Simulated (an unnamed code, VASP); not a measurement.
# Cross-check of BiClO between VASP and the unnamed code

Aim: how closely do two programs agree when they are given the same cell, functional and k mesh?

Calculated with the unnamed code; plane waves, with VASP 6.6.1 beside it; band structure at HSE06.

## 1. Starting point

Symmetry: P4/nmm, No. 129, tetragonal system. The conventional cell has a = 3.886 Å, b = 3.886 Å, c = 7.349 Å, α = 90.00°, β = 90.00°, γ = 90.00°. Bi has 4 O at 2.31 Å and 4 Cl at 3.06 Å nearest. Nearest to Cl lie 4 Bi at 3.06 Å. Nearest to O lie 4 Bi at 2.31 Å. Farther neighbours and most contacts between anions are not listed.

## 2. VASP: band structure, HSE06

The same path points are solved in both programs, so levels can be compared one by one.

Lines of VASP's logs that name or quote its potential files are left out.

Contents of INCAR:

```
SYSTEM = BiClO
PREC = Accurate
ENCUT = 460
EDIFF = 1E-06
NELM = 100
ISMEAR = 0
SIGMA = 0.03
LREAL = .FALSE.
ALGO = Normal
LHFCALC = .TRUE.
AEXX = 0.25
GGA = PE
HFSCREEN = 0.2
LASPH = .TRUE.
NBANDS = 34
PRECFOCK = Fast
LORBIT = 11
LWAVE = .FALSE.
LCHARG = .FALSE.
KPAR = 4
```

Contents of POSCAR:

```
BiClO
1.0
    3.8855100000      0.0000000000      0.0000000000
    0.0000000000      3.8855100000      0.0000000000
    0.0000000000      0.0000000000      7.3489000000
Bi Cl O
2 2 2
Direct
    0.0000000000      0.5000000000      0.6709600000
    0.5000000000      0.0000000000      0.3290400000
    0.5000000000      0.0000000000      0.8528000000
    0.0000000000      0.5000000000      0.1472000000
    0.5000000000      0.5000000000      0.5000000000
    0.0000000000      0.0000000000      0.5000000000
```

Contents of KPOINTS:

```
Automatic mesh
0
Gamma
4 4 2
0 0 0
```

Contents of KPOINTS_OPT:

```
Line mode
8
Line-mode
Reciprocal
  0.00000000   0.00000000   0.00000000 GAMMA
  0.00000000   0.50000000   0.00000000 X

  0.00000000   0.50000000   0.00000000 X
  0.50000000   0.50000000   0.00000000 M

  0.50000000   0.50000000   0.00000000 M
  0.00000000   0.00000000   0.00000000 GAMMA

  0.00000000   0.00000000   0.00000000 GAMMA
  0.00000000   0.00000000   0.50000000 Z

  0.00000000   0.00000000   0.50000000 Z
  0.00000000   0.50000000   0.50000000 R

  0.00000000   0.50000000   0.50000000 R
  0.50000000   0.50000000   0.50000000 A

  0.50000000   0.50000000   0.50000000 A
  0.00000000   0.00000000   0.50000000 Z

  0.00000000   0.50000000   0.00000000 X
  0.00000000   0.50000000   0.50000000 R

  0.50000000   0.50000000   0.00000000 M
  0.50000000   0.50000000   0.50000000 A
```

Potentials, in the order of the species: Bi_d, Cl and O (PBE family, release 64).

On the command line:

```
mpirun -np 4 vasp_std
```

Numbers of over 12 decimals in the logs are rounded to 6 here.

The log of the run:

```text
[banner, memory and clock lines left out]
running    4 mpi-ranks, on    1 nodes
 distrk:  each k-point on    1 cores,    4 groups
 distr:  one band on    1 cores,    1 groups

 POSCAR found type information on POSCAR BiClO
 POSCAR found :  3 types and       6 ions
 LDA part: xc-table for (Slater+PW92), standard interpolation
 found WAVECAR, reading the header
 POSCAR, INCAR and KPOINTS ok, starting setup
 FFT: planning ... GRIDC
 FFT: planning ... GRID_SOFT
 FFT: planning ... GRID
 reading WAVECAR
 the WAVECAR file was read successfully
 initial charge from wavefunction
 entering main loop
       N       E                     dE             d eps       ncg     rms          rms(c)
DAV:   1    -0.359810894737E+02   -0.35981E+02   -0.27048E+00   836   0.169E+01    0.272E+00
DAV:   2    -0.359703716442E+02    0.10718E-01   -0.33107E-01   902   0.356E+00    0.175E+00
DAV:   3    -0.359579427013E+02    0.12429E-01   -0.88899E-02  1030   0.190E+00    0.105E+00
DAV:   4    -0.359558022309E+02    0.21405E-02   -0.80518E-03   942   0.833E-01    0.628E-01
DAV:   5    -0.359553356350E+02    0.46660E-03   -0.48425E-03  1110   0.526E-01    0.400E-01
DAV:   6    -0.359551248728E+02    0.21076E-03   -0.26912E-04   902   0.144E-01    0.243E-01
DAV:   7    -0.359550410399E+02    0.83833E-04   -0.19183E-04   902   0.996E-02    0.130E-01
DAV:   8    -0.359550292748E+02    0.11765E-04   -0.37841E-05   944   0.432E-02    0.700E-02
DAV:   9    -0.359550229406E+02    0.63342E-05   -0.10522E-05   886   0.296E-02    0.380E-02
DAV:  10    -0.359550227913E+02    0.14926E-06   -0.40941E-06   762   0.139E-02
   1 F= -.35955023E+02 E0= -.35955023E+02  d E =-.314509E-17
 Start KPOINTS_OPT (optional k-point list driver)
k-point batch [1-12\72]
       N       E                     dE             ncg
DAV:   1     0.358678993332E+04   -0.78085E+04      824
DAV:   2    -0.415700203044E+04   -0.77438E+04      872
DAV:   3    -0.548397150176E+04   -0.13270E+04      920
DAV:   4    -0.559816907880E+04   -0.11420E+03      974
DAV:   5    -0.560283615061E+04   -0.46671E+01     1090
DAV:   6    -0.560295527971E+04   -0.11913E+00     1052
DAV:   7    -0.560295919933E+04   -0.39196E-02     1158
DAV:   8    -0.560295936030E+04   -0.16096E-03     1002
DAV:   9    -0.560295936424E+04   -0.39477E-05      674
DAV:  10    -0.560295936439E+04   -0.14890E-06      652
[...]
k-point batch [61-72\72]
       N       E                     dE             ncg
DAV:   1     0.331809357325E+04   -0.18131E+05      824
DAV:   2    -0.438181891007E+04   -0.76999E+04      888
DAV:   3    -0.559248108778E+04   -0.12107E+04      996
DAV:   4    -0.567641779115E+04   -0.83937E+02      934
DAV:   5    -0.567930981765E+04   -0.28920E+01     1060
DAV:   6    -0.567939051004E+04   -0.80692E-01     1100
DAV:   7    -0.567939238842E+04   -0.18784E-02     1098
DAV:   8    -0.567939243909E+04   -0.50673E-04     1064
DAV:   9    -0.567939243991E+04   -0.81751E-06      658
```

Hardware: 4 MPI ranks of AMD EPYC 9R45 (Zen 5), shared host.

OUTCAR, selected parts (step 2):

```text
ion  position               nearest neighbor table
   1  0.000  0.500  0.671-   5 2.31   6 2.31   6 2.31   5 2.31   3 3.06   3 3.06   3 3.06   3 3.06
                             2 3.72   2 3.72   2 3.72   2 3.72
   2  0.500  0.000  0.329-   5 2.31   6 2.31   5 2.31   6 2.31   4 3.06   4 3.06   4 3.06   4 3.06
                             1 3.72   1 3.72   1 3.72   1 3.72
   3  0.500  0.000  0.853-   1 3.06   1 3.06   1 3.06   1 3.06
   4  0.000  0.500  0.147-   2 3.06   2 3.06   2 3.06   2 3.06
   5  0.500  0.500  0.500-   1 2.31   2 2.31   2 2.31   1 2.31
   6  0.000  0.000  0.500-   1 2.31   2 2.31   1 2.31   2 2.31

  LATTYP: Found a simple tetragonal cell.
 ALAT       =     3.8855100000
 C/A-ratio  =     1.8913604649

 Subroutine GETGRP returns: Found 16 space group operations
 (whereof  8 operations were pure point group operations)

The static configuration has the point symmetry D_2d.
 The point group associated with its full space group is D_4h.

 Found     12 irreducible k-points:

   k-points           NKPTS =     12   k-points in BZ     NKDIM =     32   number of bands    NBANDS=     34

   dimension x,y,z NGX =    28 NGY =   28 NGZ =   54
   dimension x,y,z NGXF=    56 NGYF=   56 NGZF=  108

   ENCUT  =  460.0 eV  33.81 Ry    5.81 a.u.   6.79  6.79 12.85*2*pi/ulx,y,z

   NELECT =      56.0000    total number of electrons

 k-points in reciprocal lattice and weights: Automatic mesh
   0.00000000  0.00000000  0.00000000       0.031
   0.25000000  0.00000000  0.00000000       0.125
   0.50000000  0.00000000  0.00000000       0.062
   0.25000000  0.25000000  0.00000000       0.125
   0.50000000  0.25000000  0.00000000       0.125
   0.50000000  0.50000000  0.00000000       0.031
   0.00000000  0.00000000  0.50000000       0.031
   0.25000000  0.00000000  0.50000000       0.125
   0.50000000  0.00000000  0.50000000       0.062
   0.25000000  0.25000000  0.50000000       0.125
   0.50000000  0.25000000  0.50000000       0.125
   0.50000000  0.50000000  0.50000000       0.031

  exchange ACFDT corr.  =         0.00000000  see jH, gK, PRB 81, 115126

 average (electrostatic) potential at core
       1 -99.1912       2 -99.1912       3 -85.0122       4 -85.0122       5 -62.9972
       6 -62.9972

 E-fermi :   4.1576

 k-point     1 :       0.0000    0.0000    0.0000
  band No.  band energies     occupation
    ...
     24       2.3433      2.00000
     25       2.7589      2.00000
     26       2.7589      2.00000
     27       2.8804      2.00000
     28       3.2399      2.00000
     29       8.2334      0.00000
     30       8.9366      0.00000
     31      10.6055      0.00000
     32      10.6055      0.00000
     33      12.5111      0.00000
    ...

 k-point     2 :       0.2500    0.0000    0.0000
  band No.  band energies     occupation
    ...
     24       2.5108      2.00000
     25       2.8021      2.00000
     26       3.3003      2.00000
     27       3.6677      2.00000
     28       3.6681      2.00000
     29       9.5483      0.00000
     30       9.9331      0.00000
     31      10.0644      0.00000
     32      10.2814      0.00000
     33      10.9727      0.00000
    ...

 k-point     3 :       0.5000    0.0000    0.0000
  band No.  band energies     occupation
    ...
     24       2.7993      2.00000
     25       2.8858      2.00000
     26       2.8858      2.00000
     27       3.9822      2.00000
     28       3.9822      2.00000
     29       9.7980      0.00000
     30       9.7980      0.00000
     31      10.4819      0.00000
     32      10.4819      0.00000
     33      11.2334      0.00000
    ...

  energy-cutoff  :      460.00
  volume of cell :      110.95
      direct lattice vectors                 reciprocal lattice vectors
     3.885510000  0.000000000  0.000000000     0.257366472  0.000000000  0.000000000
     0.000000000  3.885510000  0.000000000     0.000000000  0.257366472  0.000000000
     0.000000000  0.000000000  7.348900000     0.000000000  0.000000000  0.136074787

 POSITION                                       TOTAL-FORCE (eV/Angst)
 -----------------------------------------------------------------------------------
      0.00000      1.94276      4.93082         0.000000      0.000000     -0.184253
      1.94276      0.00000      2.41808        -0.000000      0.000000      0.184253
      1.94276      0.00000      6.26714         0.000000      0.000000     -0.082381
      0.00000      1.94276      1.08176         0.000000      0.000000      0.082381
      1.94276      1.94276      3.67445         0.000000      0.000000      0.000000
      0.00000      0.00000      3.67445         0.000000     -0.000000      0.000000
 -----------------------------------------------------------------------------------
    total drift:                                0.000003      0.000003      0.000001

  FREE ENERGIE OF THE ION-ELECTRON SYSTEM (eV)
  ---------------------------------------------------
  free  energy   TOTEN  =       -35.9550227913 eV

  energy  without entropy=      -35.9550227913  energy(sigma->0) =      -35.95502279

 total charge
# of ion       s       p       d       tot
------------------------------------------
    1        1.702   0.779  10.018  12.500
    2        1.702   0.779  10.018  12.500
    3        1.595   3.552   0.000   5.147
    4        1.595   3.552   0.000   5.147
    5        1.585   3.459   0.000   5.044
    6        1.585   3.459   0.000   5.044
--------------------------------------------------
tot          9.765  15.579  20.037  45.381

[... 3 further parts left out ...]
```

The k-mesh is coarse for exact exchange; levels may shift by about 0.1 eV on a finer one. The PAW data sets were made with PBE, which is usual practice but a small mismatch for other functionals.

(Continued in part 2 of 2.)

[Lines on the potential files, build, host, timing and source positions are cut from VASP's logs without a mark.]

[Logs are printed without paths, hosts, clocks, repeated set-up lines and the standing remarks that a program may print on its own settings, such as how far it seeks lower states.]

[Hosts, paths, dates, database ids (printed as entryN), source tags and the programs' standing remarks are cut or masked in the printed files.]
